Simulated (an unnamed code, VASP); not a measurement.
## CoGe: VASP beside the unnamed code

Wanted: the spread between two codes on one cell, functional and k mesh. The two relaxations start from unlike cells of this crystal (the structure described is the unnamed code's start), so only their ends are compared.

Method: plane waves, with VASP 6.6.1 beside it; BLYP, in the unnamed code.

## Step 1: Starting point

It takes space group P2_13 (No. 198, cubic). Conventional cell: a = 4.579 Å, b = 4.579 Å, c = 4.579 Å, α = 90.00°, β = 90.00°, γ = 90.00°. Nearest to Co lie 7 Ge at 2.36 to 2.57 Å. Ge has 7 Co at 2.36 to 2.57 Å nearest. Farther neighbours are not listed.

## Step 2: unnamed code: relaxation of cell and atoms, BLYP

The unnamed code runs on its default PAW (the set named soft_2) files.

The relaxed volume is the usual yardstick between codes: in a stiff, nearly cubic crystal its relative difference is about their pressure difference at one cell divided by the bulk modulus.

input.yaml reads:

```yaml
crystal:
  lattice:
    - [4.57947466, 0.0, 0.0]
    - [0.0, 4.57947466, 0.0]
    - [0.0, 0.0, 4.57947466]
  atoms:
    - { symbol: Co, position: [0.13683062, 0.13683062, 0.13683062] }
    - { symbol: Co, position: [0.36316938, 0.86316938, 0.63683062] }
    - { symbol: Co, position: [0.63683062, 0.36316938, 0.86316938] }
    - { symbol: Co, position: [0.86316938, 0.63683062, 0.36316938] }
    - { symbol: Ge, position: [0.83980821, 0.83980821, 0.83980821] }
    - { symbol: Ge, position: [0.66019179, 0.16019179, 0.33980821] }
    - { symbol: Ge, position: [0.33980821, 0.66019179, 0.16019179] }
    - { symbol: Ge, position: [0.16019179, 0.33980821, 0.66019179] }
kpoints:
  mp_grid: { grid: [8, 8, 8] }
hamiltonian:
  xc: blyp
scf:
  occupations: { method: gaussian, width: 0.1 }
output:
  forces: true
  stress: true
  eigenvalues: true
relax:
  adjacent_minimum: "off"
  f_tol: 0.005
  max_steps: 60
  cell: { stress_tol: 0.03 }
```

Started as:

```
dft run input.yaml --threads 4 --pin off --max-ram 16384MiB --backend cpu --events-out ev --progress --plain --runs-dir out
```

Numbers of over 12 decimals in the logs are rounded to 6 here.

The program printed:

```text
Engine: dft, aarch64-unknown-linux-gnu
Pseudopotentials: kind: paw
Pseudopotential: Co, paw, valence charge 17, recommended cutoff 420 eV (normal), Co.paw
Pseudopotential: Ge, paw, valence charge 14, recommended cutoff 420 eV (normal), Ge.paw
Functional definition: BLYP
  parameter beta = 0.0042
  parameter a = 0.04918
  parameter b = 0.132
  parameter c = 0.2533
  parameter d = 0.349
  exchange = b88_x(beta = beta)
  correlation = lyp_c(a = a, b = b, c = c, d = d)
Crystal: 8 atoms, lattice volume = 96.039 Å³
Basis set: ecut = 420 eV, 1863 PW (Γ), exchange–correlation on 64×64×64 points (8 copies of the dense FFT grid, shifted against one another)
Bands: 75, of which v1, the nominal top of the filled ones, is band 62 counted from 1 (61 counted from 0)
Symmetry: 12 space group operations
Space group: P213 (ITA 198), of the structure as read, at distance tolerance 4.6e-5 Å
k-points: 45 of 512 (time reversal used)
Non-local potential: Co, projectors of the file, l = 0: 3, l = 1: 2, l = 2: 3, l = 3: 1
Non-local potential: Ge, projectors of the file, l = 0: 2, l = 1: 2, l = 2: 3, l = 3: 1
PAW form: soft (Blöchl's): semilocal exchange-correlation on the pseudo side does not see the compensation charge
PAW frozen core: Co, regenerated for the run's functional, and the local potential with it (the file was generated under x = pbe(κ = 0.804, μ = 0.219515), c = pbe(β = 0.066725))
PAW frozen core: Ge, regenerated for the run's functional, and the local potential with it (the file was generated under x = pbe(κ = 0.804, μ = 0.219515), c = pbe(β = 0.066725))
PAW one-centre angular grid: Co, 590 points (default); XC on 64 Gauss nodes
PAW one-centre angular grid: Ge, 590 points (default); XC on 64 Gauss nodes
Initial density: superposition of atomic densities (neutral atoms: chi_scale 0, normalization atom), corrected by the library's trained network
Initial wavefunctions: pseudopotential atomic-orbital guess
Functional: x = b88, c = lyp
SCF iter   1: F=—  HF=-37757.216764 eV  |F-HF|=—  |Δ(HF+E_count)|=         —  Δρ=3.25e-2  dr2=7.00e-1  ethr=1.77e-3  ⟨swp⟩=5.3  Hψ=10804  notcnv=0  defer=77
preconditioner: auto → Kerker (q_TF=auto, 2.847 Å⁻¹)  [metal: Δε(μ)=0.058 eV  Ē_g=16.835 eV  σ=0.100 eV  W_gap=0.32  n_scr=32 (ndim 8)  ℏωp=36.3 eV  f_vac=0.000  D(μ)=1.94/eV (n_scr^D=6)]
SCF iter   2: F=—  HF=-37757.153082 eV  |F-HF|=—  |Δ(HF+E_count)|=   6.37e-2  Δρ=1.22e-2  dr2=1.21e-1  ethr=5.64e-4  ⟨swp⟩=2.0  Hψ=4246  notcnv=0  defer=239
SCF iter   3: F=—  HF=-37757.138494 eV  |F-HF|=—  |Δ(HF+E_count)|=   1.46e-2  Δρ=3.67e-3  dr2=1.34e-2  ethr=9.74e-5  ⟨swp⟩=1.2  Hψ=3192  notcnv=0  defer=239
SCF iter   4: F=—  HF=-37757.137897 eV  |F-HF|=—  |Δ(HF+E_count)|=   5.98e-4  Δρ=1.17e-3  dr2=7.93e-4  ethr=1.08e-5  ⟨swp⟩=2.0  Hψ=3884  notcnv=0  defer=239
SCF iter   5: F=—  HF=-37757.138162 eV  |F-HF|=—  |Δ(HF+E_count)|=   2.65e-4  Δρ=4.83e-4  dr2=1.03e-4  ethr=6.39e-7  ⟨swp⟩=2.0  Hψ=5385  notcnv=0  defer=239
SCF iter   6: F=—  HF=-37757.137982 eV  |F-HF|=—  |Δ(HF+E_count)|=   1.80e-4  Δρ=1.74e-4  dr2=2.25e-5  ethr=8.34e-8  ⟨swp⟩=2.0  Hψ=5211  notcnv=0  defer=239
SCF iter   7: F=—  HF=-37757.138060 eV  |F-HF|=—  |Δ(HF+E_count)|=   7.73e-5  Δρ=5.93e-5  dr2=2.97e-6  ethr=1.81e-8  ⟨swp⟩=2.0  Hψ=5931  notcnv=0  defer=239
SCF iter   8: F=—  HF=-37757.138060 eV  |F-HF|=—  |Δ(HF+E_count)|=   7.11e-7  Δρ=2.36e-5  dr2=3.74e-7  ethr=2.39e-9  ⟨swp⟩=2.9  Hψ=6368  notcnv=0  defer=239
SCF iter   9: F=-37757.138060 eV  HF=-37757.138060 eV  |F-HF|=1.96e-10  |Δ(HF+E_count)|=   8.32e-8  Δρ=4.51e-6  dr2=1.55e-8  ethr=8.06e-11  ⟨swp⟩=9.0  Hψ=12833  notcnv=0
SCF 1 converged in 9 iterations: F = -37757.138060 eV  dr2 = 1.55e-8
  greatest PAW one-centre occupation: 1.001 electrons in one spin orbital (limit 2), on the Co atom at site 2 (counted from 0), in its partial waves of l = 1
relax step   1: F+E_penalty+E_count = -37757.13806030 eV  Δ(F+E_penalty+E_count) = +0.000e0 eV  max|allowed force component| = 3.171e-2 eV/Å  Δτ_max = 0.0000 Å  P = +16.892 GPa  Ω = 96.039 Å³  (9 SCF iters, dr2 threshold 1.00e-7 eV, accepted)
[...]
relax step   9: F+E_penalty+E_count = -37757.71057853 eV  Δ(F+E_penalty+E_count) = +3.289e-5 eV  max|allowed force component| = 6.000e-5 eV/Å  Δτ_max = 0.0011 Å  P = +0.001 GPa  Ω = 109.164 Å³  energy of the carried Pulay correction = -3.718e-4 eV  (6 SCF iters, dr2 threshold 5.29e-9 eV, accepted)
[...]
relax step  10: F+E_penalty+E_count = -37757.71091258 eV  Δ(F+E_penalty+E_count) = -3.341e-4 eV  max|allowed force component| = 6.447e-5 eV/Å  Δτ_max = 0.0000 Å  P = -0.002 GPa  Ω = 109.164 Å³  stress off target by 1.53e-3 GPa  SCF on the basis re-selected at this cell (its energy is not comparable with the rows above)  (6 SCF iters)
basis re-selected at this cell: Δ(F+E_penalty+E_count) = -3.341e-4 eV, ΔP = -0.003 GPa vs the last step (what re-selecting the basis moved, of the pressure what is left beyond the Pulay correction that the steps carried, after the strain that the cell walked since its last selection, with what the two solves' SCF thresholds leave and, on support functions, any second-order correction that the steps lacked; it is no m [...]
SCF converged after 6 iterations
Free energy (F): -37757.710913 eV
Harris-Foulkes:  -37757.710913 eV  (|F-HF|=7.28e-12)
Internal energy: -37757.697083 eV  (E = F + TS)
E sigma→0 (E₀):  -37757.703998 eV
Entropy (-TS):   -0.013829 eV (-1.729 meV/atom)
Fermi energy:    15.610333 eV
--- Per-component energies (eV) ---
  E_band       = -1358.779716
  E_kinetic    = 2269.677424
  E_local      = -20657.833292  (includes V_loc(G=0)·N_el)
  E_nonlocal   = 3491.573815
  E_hartree    = 8913.464838
  E_xc         = -926.671571
  E_vxc        = -1060.794118  (∫ρ·V_xc dr)
  E_paw        = -14243.823311  (= ΣΔE_a)
  E_vpaw       = -3228.333996  (= ΣTr[D̂ρ^β])
  E_aug_tail   = 0.001353  (compensation charges beyond the density's cutoff)
  E_ewald      = -16604.557375
  E_core_change = 0.471034  (= ΣΔE_core)
  E_smearing   = -0.013829  (= −TS)
  E_closure    = -0.000000  (closes the sum)
  Σ components = -37757.710913   (vs F -37757.710913, Δ=0.00e0)
--- Forces (eV/Å), atoms counted from 1 ---
  atom   1  Co     0.00006447     0.00006447     0.00006447
  atom   2  Co    -0.00006447    -0.00006447     0.00006447
  atom   3  Co     0.00006447    -0.00006447    -0.00006447
  atom   4  Co    -0.00006447     0.00006447    -0.00006447
  atom   5  Ge     0.00004974     0.00004974     0.00004974
  atom   6  Ge    -0.00004974    -0.00004974     0.00004974
  atom   7  Ge     0.00004974    -0.00004974    -0.00004974
  atom   8  Ge    -0.00004974     0.00004974    -0.00004974
  max |Σ_I F_I| component: 6.25e-17 eV/Å
--- Stress (GPa, compression-positive) ---
       -0.001532       0.000000       0.000000
        0.000000      -0.001532      -0.000000
        0.000000      -0.000000      -0.001532
  P = ⅓ Tr σ = -0.0015 GPa (-0.015 kbar)
--- Band table (eV; the first three rows and the last of 45) ---
  k-point 0: bands = [... 58 lower, 14.9681, 14.9681, 15.4873, 15.4873, 15.4873, 17.3926, 17.3926, 17.3926, ... 9 higher]
  k-point 1: bands = [... 58 lower, 14.9691, 15.0703, 15.3585, 15.4646, 15.7103, 16.9637, 17.2119, 17.4864, ... 9 higher]
  k-point 2: bands = [... 58 lower, 14.9768, 15.1824, 15.2551, 15.4029, 16.2020, 16.6561, 16.9029, 17.0957, ... 9 higher]
  k-point 44: bands = [... 58 lower, 14.7487, 14.7487, 15.4293, 15.4293, 15.4293, 15.4293, 19.5747, 19.5747, ... 9 higher]
--- Relaxed structure (8 steps of the walk, 8 accepted, 2 SCFs on fresh bases) ---
  F+E_penalty+E_count = -37757.71091258 eV   max|allowed force component| = 6.447e-5 eV/Å   (the final SCF, on the basis selected at the relaxed cell)
  cell:  # Å, volume = 109.1639 Å³
    - [4.779249, 0, 0]
    - [0, 4.779249, 0]
    - [0, 0, 4.779249]
  atoms:
    - { symbol: Co, position: [0.117025, 0.117025, 0.117025] }
    - { symbol: Co, position: [0.382975, 0.882975, 0.617025] }
    - { symbol: Co, position: [0.617025, 0.382975, 0.882975] }
    - { symbol: Co, position: [0.882975, 0.617025, 0.382975] }
    - { symbol: Ge, position: [0.832751, 0.832751, 0.832751] }
    - { symbol: Ge, position: [0.667249, 0.167249, 0.332751] }
    - { symbol: Ge, position: [0.332751, 0.667249, 0.167249] }
    - { symbol: Ge, position: [0.167249, 0.332751, 0.667249] }
```

The job ended after 90 s (4 threads of Arm Neoverse V2, shared host; peak memory 0.66 GiB).

(Part 1 of 2 ends here.)

[Lines on the potential files, build, host, timing and source positions are cut from VASP's logs without a mark.]

[Logs are printed without paths, hosts, clocks, repeated set-up lines and the standing remarks that a program may print on its own settings, such as how far it seeks lower states.]

[Hosts, paths, dates, database ids (printed as entryN), source tags and the programs' standing remarks are cut or masked in the printed files.]

[VASP runs that did not converge can be left out without a line of their own.]
